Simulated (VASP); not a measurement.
# KVF3 (Pm-3m) in VASP: single point with r2SCAN

Aim: the single point of KVF3 with r2SCAN.

Everything below comes from runs of VASP 6.6.1. Logs are shortened: lines on timing, memory, paths and dates and some standing lists are left out, and cuts for length are marked.

## 1. The cell of the first run

The structure is cubic, space group Pm-3m (No. 221). The conventional cell has a = 4.196 Å, b = 4.196 Å, c = 4.196 Å, α = 90.00°, β = 90.00°, γ = 90.00°. V (site symmetry m-3m) has 6 F at 2.10 Å within 2.8 Å. Within 2.8 Å of F (site symmetry 4/mmm) lie 2 V at 2.10 Å. Within 3.9 Å of K (site symmetry m-3m) lie 12 F at 2.97 Å and 8 V at 3.63 Å.

## 2. Single point, r2SCAN, collinear spin, ferromagnetic start

Contents of POSCAR:

```
KVF3
1.0
    4.1957198600      4.1957198600      0.0000000000
    0.0000000000      4.1957198600      4.1957198600
    4.1957198600      0.0000000000      4.1957198600
V F K
2 6 2
Direct
    0.2500000000      0.2500000000      0.2500000000
    0.7500000000      0.7500000000      0.7500000000
    0.0000000000      0.5000000000      0.5000000000
    0.5000000000      0.0000000000      0.0000000000
    0.0000000000      0.5000000000      0.0000000000
    0.5000000000      0.0000000000      0.5000000000
    0.0000000000      0.0000000000      0.5000000000
    0.5000000000      0.5000000000      0.0000000000
    0.0000000000      0.0000000000      0.0000000000
    0.5000000000      0.5000000000      0.5000000000
```

Contents of INCAR.step1:

```
SYSTEM = KVF3
PREC = Accurate ; ENCUT = 520
ISMEAR = 1 ; SIGMA = 0.0573
LREAL = .False. ; LASPH = .True.
NELM = 150 ; ISPIN = 2
MAGMOM = 2 2 0 0 0 0 0 0 0 0 ; LMAXMIX = 4
NBANDS = 58 ; GGA = PE
ALGO = Normal ; EDIFF = 1E-4
LWAVE = .True. ; LCHARG = .False.
```

Contents of INCAR.step2:

```
SYSTEM = KVF3
PREC = Accurate ; ENCUT = 520
EDIFF = 1E-7 ; ISMEAR = 1
SIGMA = 0.0573 ; LREAL = .False.
LASPH = .True. ; NELM = 150
ALGO = Normal ; ISIF = 2
LWAVE = .False. ; LCHARG = .True.
ISPIN = 2 ; MAGMOM = 2 2 0 0 0 0 0 0 0 0
LORBIT = 11 ; LMAXMIX = 4
METAGGA = R2SCAN ; LMIXTAU = .True.
LELF = .True. ; LVHAR = .True.
NBANDS = 58 ; ISTART = 1
```

Contents of KPOINTS:

```
regular mesh
0
Gamma
  5 5 5
  0 0 0
```

Potentials or basis: VASP PAW PBE potentials, release 64 (V_sv, F, K_sv).

Started as:

```console
$ cat potpaw_PBE.64/V_sv/POTCAR potpaw_PBE.64/F/POTCAR potpaw_PBE.64/K_sv/POTCAR > POTCAR
$ cp INCAR.step1 INCAR
$ mpirun -np 1 vasp_std > vasp.out
$ cp INCAR.step2 INCAR
$ mpirun -np 1 vasp_std > vasp.out
```

OUTCAR:

```text
SYSTEM = KVF3
   PREC = Accurate
   ENCUT = 520
   EDIFF = 1E-7
   ISMEAR = 1
   LREAL = .False.
   LASPH = .True.
   NELM = 150
   ISIF = 2
   ISPIN = 2
   LORBIT = 11
   METAGGA = R2SCAN
   ISTART = 1

 ion  position               nearest neighbor table
   1  0.250  0.250  0.250-   3 2.10   4 2.10   5 2.10   6 2.10   7 2.10   8 2.10
   2  0.750  0.750  0.750-   3 2.10   4 2.10   5 2.10   6 2.10   7 2.10   8 2.10
   3  0.000  0.500  0.500-   1 2.10   2 2.10
   4  0.500  0.000  0.000-   1 2.10   2 2.10
   5  0.000  0.500  0.000-   1 2.10   2 2.10
   6  0.500  0.000  0.500-   1 2.10   2 2.10
   7  0.000  0.000  0.500-   1 2.10   2 2.10
   8  0.500  0.500  0.000-   1 2.10   2 2.10
   9  0.000  0.000  0.000-
  10  0.500  0.500  0.500-

  LATTYP: Found a face centered cubic cell.
 ALAT       =     8.3914397200

  Lattice vectors:

 A1 = (   4.1957198600,   4.1957198600,   0.0000000000)
 A2 = (   0.0000000000,   4.1957198600,   4.1957198600)
 A3 = (   4.1957198600,   0.0000000000,   4.1957198600)

Analysis of symmetry for initial positions (statically):
=====================================================================
 Subroutine PRICEL returns following result:

  LATTYP: Found a simple cubic cell.
 ALAT       =     4.1957198600
[... 12 lines left out ...]
 Subroutine GETGRP returns: Found 48 space group operations
 (whereof 48 operations were pure point group operations)
 out of a pool of 48 trial point group operations.

The static configuration has the point symmetry O_h .

Analysis of symmetry for dynamics (positions and initial velocities):
=====================================================================
 Subroutine PRICEL returns following result:

  LATTYP: Found a simple cubic cell.
 ALAT       =     4.1957198600
[... 12 lines left out ...]
 Subroutine GETGRP returns: Found 48 space group operations
 (whereof 48 operations were pure point group operations)
 out of a pool of 48 trial point group operations.

The dynamic configuration has the point symmetry O_h .

Analysis of structural, dynamic, and magnetic symmetry:
=====================================================================
 Subroutine PRICEL returns following result:

  LATTYP: Found a simple cubic cell.
 ALAT       =     4.1957198600
[... 12 lines left out ...]
 Subroutine GETGRP returns: Found 48 space group operations
[... 138 lines left out ...]
  ---------------------------------------------------
  free energy    TOTEN  =       -89.64304849 eV

  energy without entropy =      -89.64337880  energy(sigma->0) =      -89.64315859

 E-fermi :   3.7379     XC(G=0):  -9.9919

 val. band max:        3.6986299043   @ k =   0.0000   0.0000   0.0000
 cond. band min:       5.2798736930   @ k =   0.0000   0.0000   0.0000
 fundamental gap:      1.5812437887
 Fermi energy:         3.7378825082

 spin component 1

 k-point     1 :       0.0000    0.0000    0.0000
  band No.  band energies     occupation
      1     -63.5191      1.00000
      2     -63.5182      1.00000
      3     -36.4470      1.00000
      4     -36.4468      1.00000
      5     -36.4466      1.00000
      6     -36.4213      1.00000
[... 569 lines left out ...]
     54       9.2467      0.00000
     55       9.6113      0.00000
 Fermi energy:         3.7378825082

 spin component 2

 k-point     1 :       0.0000    0.0000    0.0000
  band No.  band energies     occupation
      1     -60.3636      1.00000
      2     -60.3624      1.00000
      3     -33.2481      1.00000
      4     -33.2481      1.00000
      5     -33.2479      1.00000
      6     -33.2016      1.00000
[... 569 lines left out ...]
     54       9.5776      0.00000
     55       9.7427      0.00000
 [bands above 55 left out]

------------------------ aborting loop because EDIFF is reached ----------------------------------------

  FORCE on cell =-STRESS in cart. coord.  units (eV):
  Direction    XX          YY          ZZ          XY          YZ          ZX
  --------------------------------------------------------------------------------------
  -------------------------------------------------------------------------------------
  Total       -3.0395113     -3.0395113     -3.0395113     -0.0000000     -0.0000000     -0.0000000
  in kB      -32.9658966    -32.9658966    -32.9658966     -0.0000000     -0.0000000     -0.0000000
  external PRESSURE =     -32.9658966 kB  Pullay stress =       0.0000000 kB

 VOLUME and BASIS-vectors are now :
 -----------------------------------------------------------------------------
  energy-cutoff  :      520.00
  volume of cell :      147.72
      direct lattice vectors                 reciprocal lattice vectors
     4.195719860  4.195719860  0.000000000     0.119169062  0.119169062 -0.119169062
     0.000000000  4.195719860  4.195719860    -0.119169062  0.119169062  0.119169062
     4.195719860  0.000000000  4.195719860     0.119169062 -0.119169062  0.119169062

 POSITION                                       TOTAL-FORCE (eV/Angst)
 -----------------------------------------------------------------------------------
      2.09786      2.09786      2.09786         0.000000      0.000000     -0.000000
      6.29358      6.29358      6.29358        -0.000000      0.000000      0.000000
      2.09786      2.09786      4.19572        -0.000000     -0.000000      0.000000
      2.09786      2.09786      0.00000         0.000000     -0.000000      0.000000
      0.00000      2.09786      2.09786         0.000000      0.000000      0.000000
      4.19572      2.09786      2.09786        -0.000000     -0.000000      0.000000
      2.09786      0.00000      2.09786         0.000000     -0.000000     -0.000000
      2.09786      4.19572      2.09786         0.000000     -0.000000     -0.000000
      0.00000      0.00000      0.00000         0.000000      0.000000      0.000000
      4.19572      4.19572      4.19572         0.000000     -0.000000      0.000000
 -----------------------------------------------------------------------------------
    total drift:                                0.000000      0.000000      0.000000

  FREE ENERGIE OF THE ION-ELECTRON SYSTEM (eV)
  ---------------------------------------------------
  free  energy   TOTEN  =       -89.6430484873 eV

  energy  without entropy=      -89.6433787983  energy(sigma->0) =      -89.64315859

 total charge

# of ion       s       p       d       tot
------------------------------------------
    1        2.115   6.100   3.097  11.312
    2        2.115   6.100   3.097  11.312
    3        1.733   4.400   0.000   6.133
    4        1.733   4.400   0.000   6.133
    5        1.733   4.400   0.000   6.133
    6        1.733   4.400   0.000   6.133
    7        1.733   4.400   0.000   6.133
    8        1.733   4.400   0.000   6.133
    9        1.954   5.675   0.017   7.646
   10        1.954   5.675   0.017   7.646
--------------------------------------------------
tot         18.534  49.952   6.229  74.716

 magnetization (x)

# of ion       s       p       d       tot
------------------------------------------
    1        0.013   0.011   2.676   2.700
    2        0.013   0.011   2.676   2.700
    3        0.000   0.022   0.000   0.022
    4        0.000   0.022   0.000   0.022
    5        0.000   0.022   0.000   0.022
    6        0.000   0.022   0.000   0.022
    7        0.000   0.022   0.000   0.022
    8        0.000   0.022   0.000   0.022
    9       -0.000  -0.000   0.001   0.001
   10       -0.000  -0.000   0.001   0.001
--------------------------------------------------
tot          0.028   0.154   5.356   5.537
```

OUTCAR.step1:

```text
SYSTEM = KVF3
   PREC = Accurate
   ENCUT = 520
   ISMEAR = 1
   LREAL = .False.
   LASPH = .True.
   NELM = 150
[... 1436 lines left out ...]
      2.09786      4.19572      2.09786        -0.000000      0.000000     -0.000000
      0.00000      0.00000      0.00000         0.000000     -0.000000     -0.000000
      4.19572      4.19572      4.19572        -0.000000     -0.000000     -0.000000
 -----------------------------------------------------------------------------------
    total drift:                                0.000000      0.000000      0.000000

  FREE ENERGIE OF THE ION-ELECTRON SYSTEM (eV)
  ---------------------------------------------------
  free  energy   TOTEN  =       -57.3311880500 eV

  energy  without entropy=      -57.3314934583  energy(sigma->0) =      -57.33128985
```

Run time: 24 min. Hardware: 1 thread of Intel Xeon 8259CL, shared host; peak memory 0.52 GiB.

Results:

| Property | Result |
| --- | --- |
| Free energy | -89.6430 eV |
| Pressure | -3.3 GPa |
| Band gap on the k mesh | 1.58 eV |
| Net moment | 6.00 μB per cell |
| Site moments | V +2.70; F +0.02; K +0.00 μB |
| Valence electrons inside the program's atomic spheres | V 11.31; F 6.13; K 7.65 |

Caveat: the cell stands under tension; the PAW data sets were made with another functional, which shifts forces and pressure a little; an odd mesh through Γ misses points on the zone boundary, where band edges can lie.
